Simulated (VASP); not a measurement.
# KBa3 (Fm-3m) in VASP: single point with r2SCAN

Aim: the single point of KBa3 with r2SCAN.

Everything below comes from runs of VASP 6.6.1. Logs are shortened: lines on timing, memory, paths and dates and some standing lists are left out, and cuts for length are marked.

## 1. The cell of the first run

It takes space group Fm-3m (No. 225, cubic). Conventional cell: a = 10.332 Å, b = 10.332 Å, c = 10.332 Å, α = 90.00°, β = 90.00°, γ = 90.00°. Within 5.9 Å of K (site symmetry m-3m) lie 14 Ba at 4.47 to 5.17 Å. Ba (site symmetry -43m) has 4 K at 4.47 Å and 10 Ba at 4.47 to 5.17 Å within 5.9 Å. Within 5.9 Å of Ba (site symmetry m-3m) lie 8 Ba at 4.47 Å and 6 K at 5.17 Å.

## 2. Single point, r2SCAN

POSCAR

```
KBa3
1.0
    0.0000000000      5.1658701564      5.1658701564
    5.1658701564      0.0000000000      5.1658701564
    5.1658701564      5.1658701564      0.0000000000
K Ba
1 3
Direct
    0.0000000000      0.0000000000      0.0000000000
    0.2500000000      0.2500000000      0.2500000000
    0.7500000000      0.7500000000      0.7500000000
    0.5000000000      0.5000000000      0.5000000000
```

INCAR.step1

```
SYSTEM = KBa3
PREC     = Accurate       ! precision mode
ENCUT    = 520            ! plane-wave cutoff, eV
ISMEAR   = 1              ! smearing method
SIGMA    = 0.05           ! smearing width, eV
LREAL    = .FALSE.        ! projectors in reciprocal space
LASPH    = .TRUE.         ! aspherical terms in the spheres
NELM     = 60             ! most SCF steps
NBANDS   = 28             ! bands
GGA      = PE             ! functional
ALGO     = Normal         ! electronic algorithm
EDIFF    = 1E-4           ! SCF threshold, eV
LWAVE    = .TRUE.         ! write WAVECAR
LCHARG   = .FALSE.        ! write CHGCAR
```

INCAR.step2

```
SYSTEM = KBa3
PREC     = Accurate       ! precision mode
ENCUT    = 520            ! plane-wave cutoff, eV
EDIFF    = 1E-6           ! SCF threshold, eV
ISMEAR   = 1              ! smearing method
SIGMA    = 0.05           ! smearing width, eV
LREAL    = .FALSE.        ! projectors in reciprocal space
LASPH    = .TRUE.         ! aspherical terms in the spheres
NELM     = 60             ! most SCF steps
ALGO     = Normal         ! electronic algorithm
ISIF     = 2              ! what is computed and relaxed
LWAVE    = .FALSE.        ! write WAVECAR
LCHARG   = .FALSE.        ! write CHGCAR
METAGGA  = R2SCAN         ! meta-GGA
LMIXTAU  = .TRUE.       
NBANDS   = 28             ! bands
ISTART   = 1
```

KPOINTS

```
Automatic mesh
0
G
  8 8 8
  0 0 0
```

Potentials or basis: VASP PAW PBE potentials, release 64 (K_sv, Ba_sv).

Run with:

```console
$ cat potpaw_PBE.64/K_sv/POTCAR potpaw_PBE.64/Ba_sv/POTCAR > POTCAR
$ cp INCAR.step1 INCAR
$ mpirun -np 1 vasp_std > vasp.out
$ cp INCAR.step2 INCAR
$ mpirun -np 1 vasp_std > vasp.out
```

OUTCAR:

```text
SYSTEM = KBa3
   PREC = Accurate
   ENCUT = 520
   EDIFF = 1E-6
   ISMEAR = 1
   LREAL = .FALSE.
   LASPH = .TRUE.
   NELM = 60
   ISIF = 2
   METAGGA = R2SCAN
   ISTART = 1

 ion  position               nearest neighbor table
   1  0.000  0.000  0.000-
   2  0.250  0.250  0.250-   4 4.47   4 4.47   4 4.47   4 4.47
   3  0.750  0.750  0.750-   4 4.47   4 4.47   4 4.47   4 4.47
   4  0.500  0.500  0.500-   2 4.47   2 4.47   2 4.47   3 4.47   3 4.47   3 4.47   3 4.47   2 4.47

  LATTYP: Found a face centered cubic cell.
 ALAT       =    10.3317403128

  Lattice vectors:

 A1 = (   0.0000000000,   5.1658701564,   5.1658701564)
 A2 = (   5.1658701564,   0.0000000000,   5.1658701564)
 A3 = (   5.1658701564,   5.1658701564,   0.0000000000)

Analysis of symmetry for initial positions (statically):
=====================================================================
 Subroutine PRICEL returns:
 Original cell was already a primitive cell.

 Routine SETGRP: Setting up the symmetry group for a
 face centered cubic supercell.

 Subroutine GETGRP returns: Found 48 space group operations
 (whereof 48 operations were pure point group operations)
 out of a pool of 48 trial point group operations.

The static configuration has the point symmetry O_h .

Analysis of symmetry for dynamics (positions and initial velocities):
=====================================================================
 Subroutine PRICEL returns:
 Original cell was already a primitive cell.

 Routine SETGRP: Setting up the symmetry group for a
 face centered cubic supercell.

 Subroutine GETGRP returns: Found 48 space group operations
 (whereof 48 operations were pure point group operations)
 out of a pool of 48 trial point group operations.

The dynamic configuration has the point symmetry O_h .

 Subroutine INISYM returns: Found 48 space group operations
 (whereof 48 operations are pure point group operations),
 and found     1 'primitive' translations

----------------------------------------------------------------------------------------

                                     Primitive cell

  volume of cell :     275.7150

  direct lattice vectors                    reciprocal lattice vectors
     0.000000000  5.165870156  5.165870156    -0.096789115  0.096789115  0.096789115
     5.165870156  0.000000000  5.165870156     0.096789115 -0.096789115  0.096789115
     5.165870156  5.165870156  0.000000000     0.096789115  0.096789115 -0.096789115

  length of vectors
     7.305643637  7.305643637  7.305643637     0.167643665  0.167643665  0.167643665

  position of ions in fractional coordinates (direct lattice)
     0.000000000  0.000000000  0.000000000
     0.250000000  0.250000000  0.250000000
     0.750000000  0.750000000  0.750000000
     0.500000000  0.500000000  0.500000000

  ion indices of the primitive-cell ions
   primitive index   ion index
                 1           1
                 2           2
                 3           3
                 4           4

----------------------------------------------------------------------------------------

 KPOINTS: Automatic mesh

Automatic generation of k-mesh.
 Grid dimensions read from file:
 generate k-points for:    8    8    8

 Generating k-lattice:

  Cartesian coordinates                     Fractional coordinates (reciprocal lattice)
    -0.012098639  0.012098639  0.012098639     0.125000000  0.000000000  0.000000000
     0.012098639 -0.012098639  0.012098639     0.000000000  0.125000000  0.000000000
     0.012098639  0.012098639 -0.012098639     0.000000000  0.000000000  0.125000000

  Length of vectors
     0.020955458  0.020955458  0.020955458

  Shift w.r.t. Gamma in fractional coordinates (k-lattice)
     0.000000000  0.000000000  0.000000000

 Subroutine IBZKPT returns following result:
 ===========================================

 Found     29 irreducible k-points:

 Following reciprocal coordinates:
            Coordinates               Weight
  0.000000  0.000000  0.000000      1.000000
  0.125000  0.000000  0.000000      8.000000
  0.250000  0.000000  0.000000      8.000000
  0.375000  0.000000  0.000000      8.000000
  0.500000  0.000000  0.000000      4.000000
  0.125000  0.125000  0.000000      6.000000
[... 16 lines left out ...]
  0.500000  0.250000  0.125000     48.000000
 -0.375000  0.250000  0.125000     24.000000
 [... further k-points ...]
   k-points           NKPTS =     29   k-points in BZ     NKDIM =     29   number of bands    NBANDS=     28
   number of dos      NEDOS =    301   number of ions     NIONS =      4
   total plane-waves  NPLWV = 157464
   dimension x,y,z NGX =    54 NGY =   54 NGZ =   54
   dimension x,y,z NGXF=   108 NGYF=  108 NGZF=  108
   ions per type =               1   3
   NGX,Y,Z   is equivalent  to a cutoff of  12.29, 12.29, 12.29 a.u.
   NGXF,Y,Z  is equivalent  to a cutoff of  24.58, 24.58, 24.58 a.u.
 SYSTEM =  KBa3
   PREC   = accura    normal or accurate (medium, high low for compatibility)
   ISTART =      1    job   : 0-new  1-cont  2-samecut
   ICHARG =      0    charge: 1-file 2-atom 10-const
   ISPIN  =      1    spin polarized calculation?
   LNONCOLLINEAR =      F non collinear calculations
   LSORBIT =      F    spin-orbit coupling
   LASPH  =      T    aspherical Exc in radial PAW
   ENCUT  =  520.0 eV  38.22 Ry    6.18 a.u.  13.58 13.58 13.58*2*pi/ulx,y,z
   NELM   =     60;   NELMIN=  2; NELMDL=  0     # of ELM steps
   EDIFF  = 0.1E-05   stopping-criterion for ELM
   LREAL  =      F    real-space projection
   EDIFFG = 0.1E-04   stopping-criterion for IOM
   NSW    =      0    number of steps for IOM
   IBRION =     -1    ionic relax: 0-MD 1-quasi-New 2-CG
   NFREE  =      0    steps in history (QN), initial steepest desc. (CG)
   ISIF   =      2    stress and relaxation
   ISYM   =      2    0-nonsym 1-usesym 2-fastsym
   POTIM  = 0.5000    time-step for ionic-motion
   TEBEG  =    0.0;   TEEND  =   0.0 temperature during run
   PSTRESS=    0.0 pullay stress
   NELECT =      39.0000    total number of electrons
   NUPDOWN=      -1.0000    fix difference up-down
   EMIN   =  10.00;   EMAX   =-10.00  energy-range for DOS
   EFERMI =   0.00;   METHOD = LEGACY
   ISMEAR =     1;   SIGMA  =   0.05  broadening in eV -4-tet -1-fermi 0-gaus
   EFERMI_NEDOS =   21; number of points for ismear=-14 and -15
   IALGO  =     38    algorithm
   IMIX   =      4    mixing-type and parameters
     AMIX     =   0.40;   BMIX     =  1.00
     AMIX_MAG =   1.60;   BMIX_MAG =  1.00
  volume/ion in A,a.u.               =      68.93       465.15
  Fermi-wavevector in a.u.,A,eV,Ry     =   0.852988  1.611913  9.899441  0.727588
  Thomas-Fermi vector in A             =   1.969361
   LORBIT       =      0    0 simple, 1 ext, 2 COOP (PROOUT), +10 PAW based schemes
   METAGGA = R2SCAN    functional components
   LHFCALC =     F    Hartree Fock is set to
   AEXX    =    0.0000 exact exchange contribution
   IVDW    =     0    specifies the selected vdW correction
   LEPSILON=     F    determine dielectric tensor
   LRPA    =     F    only Hartree local field effects (RPA)
 non-spin polarized calculation
 Methfessel and Paxton  Order N= 1 SIGMA  =   0.05
  energy-cutoff  :      520.00
  volume of cell :      275.72
 maximum number of plane-waves:      7465
   NGX = 27   NGY = 27   NGZ = 27

 number of electron      38.9999998 magnetization

 Free energy of the ion-electron system (eV)
  ---------------------------------------------------
  ext. energy  EPLUGINS =         0.00000000
  ---------------------------------------------------
  free energy    TOTEN  =       -84.81896557 eV

  energy without entropy =      -84.81720718  energy(sigma->0) =      -84.81837944

 E-fermi :   1.0584     XC(G=0):  -7.2055

 val. band max:        1.0574515569   @ k =  -0.3750   0.1250   0.0000
 cond. band min:       1.0635733689   @ k =   0.3750   0.2500   0.1250
 fundamental gap:      0.0061218120
 Fermi energy:         1.0583645315

 k-point     1 :       0.0000    0.0000    0.0000
  band No.  band energies     occupation
      1     -31.6762      2.00000
      2     -29.2540      2.00000
      3     -29.2441      2.00000
      4     -29.1508      2.00000
      5     -14.4065      2.00000
      6     -14.4065      2.00000
[... 20 lines left out ...]
     27       3.6872      0.00000
     28       3.6872      0.00000

 k-point     2 :       0.1250    0.0000    0.0000
  band No.  band energies     occupation
      1     -31.6762      2.00000
      2     -29.2534      2.00000
      3     -29.2444      2.00000
      4     -29.1511      2.00000
      5     -14.4069      2.00000
      6     -14.4069      2.00000
[... 20 lines left out ...]
     27       3.5670      0.00000
     28       3.6224      0.00000

 k-point     3 :       0.2500    0.0000    0.0000
  band No.  band energies     occupation
      1     -31.6762      2.00000
      2     -29.2518      2.00000
      3     -29.2450      2.00000
      4     -29.1521      2.00000
      5     -14.4077      2.00000
      6     -14.4077      2.00000
[... 20 lines left out ...]
     27       3.2383      0.00000
     28       3.2922      0.00000

 k-point     4 :       0.3750    0.0000    0.0000
  band No.  band energies     occupation
      1     -31.6762      2.00000
      2     -29.2497      2.00000
      3     -29.2461      2.00000
      4     -29.1531      2.00000
      5     -14.4086      2.00000
      6     -14.4085      2.00000
[... 578 lines left out ...]
     27       3.1432      0.00000
     28       3.5408      0.00000

 k-point    23 :       0.5000    0.2500    0.1250
  band No.  band energies     occupation
      1     -31.6762      2.00000
      2     -29.2490      2.00000
      3     -29.2463      2.00000
      4     -29.1537      2.00000
      5     -14.4104      2.00000
      6     -14.4096      2.00000
[... 20 lines left out ...]
     27       2.8344      0.00000
     28       3.1090      0.00000

 k-point    24 :      -0.3750    0.2500    0.1250
  band No.  band energies     occupation
      1     -31.6762      2.00000
      2     -29.2477      2.00000
      3     -29.2472      2.00000
      4     -29.1540      2.00000
      5     -14.4107      2.00000
      6     -14.4088      2.00000
[... 20 lines left out ...]
     27       2.6036      0.00000
     28       2.8236      0.00000

 [... further k-points ...]

------------------------ aborting loop because EDIFF is reached ----------------------------------------

  FORCE on cell =-STRESS in cart. coord.  units (eV):
  Direction    XX          YY          ZZ          XY          YZ          ZX
  --------------------------------------------------------------------------------------
  -------------------------------------------------------------------------------------
  Total        0.0099691      0.0099691      0.0099691     -0.0000000      0.0000000     -0.0000000
  in kB        0.0579301      0.0579301      0.0579301     -0.0000000      0.0000000     -0.0000000
  external PRESSURE =       0.0579301 kB  Pullay stress =       0.0000000 kB

 VOLUME and BASIS-vectors are now :
 -----------------------------------------------------------------------------
  energy-cutoff  :      520.00
  volume of cell :      275.72
      direct lattice vectors                 reciprocal lattice vectors
     0.000000000  5.165870156  5.165870156    -0.096789115  0.096789115  0.096789115
     5.165870156  0.000000000  5.165870156     0.096789115 -0.096789115  0.096789115
     5.165870156  5.165870156  0.000000000     0.096789115  0.096789115 -0.096789115

 POSITION                                       TOTAL-FORCE (eV/Angst)
 -----------------------------------------------------------------------------------
      0.00000      0.00000      0.00000         0.000000      0.000000     -0.000000
      2.58294      2.58294      2.58294         0.000000     -0.000000      0.000000
      7.74881      7.74881      7.74881        -0.000000     -0.000000     -0.000000
      5.16587      5.16587      5.16587         0.000000      0.000000     -0.000000
 -----------------------------------------------------------------------------------
    total drift:                                0.000000      0.000000     -0.000000

  FREE ENERGIE OF THE ION-ELECTRON SYSTEM (eV)
  ---------------------------------------------------
  free  energy   TOTEN  =       -84.8189655719 eV

  energy  without entropy=      -84.8172071778  energy(sigma->0) =      -84.81837944
```

Wall time 27 min (1 thread of Intel Xeon Platinum 8259CL at 2.50GHz (Skylake/Cascade Lake), shared host); peak memory 0.54 GiB.

Results:

* Free energy: -84.8190 eV
* Pressure: 0.0 GPa
* Band gap on the k mesh: zero (an odd number of electrons rules out a gap without spin polarisation)

Levels at points of the mesh, in eV from the Fermi level:
```tsv
k point	band 18	band 19	band 20	band 21	band 22	band 23
(0.00, 0.00, 0.00)	-0.16	-0.16	0.39	0.39	0.39	0.81
(0.50, 0.00, 0.00)	-1.20	0.15	0.15	0.56	0.67	0.67
(0.50, 0.50, 0.00)	-0.86	-0.61	-0.55	0.81	0.88	0.88
```

Caveat: the PAW data sets were made with another functional, which shifts forces and pressure a little; spin-orbit coupling is left out, which moves the levels of the heavy elements.
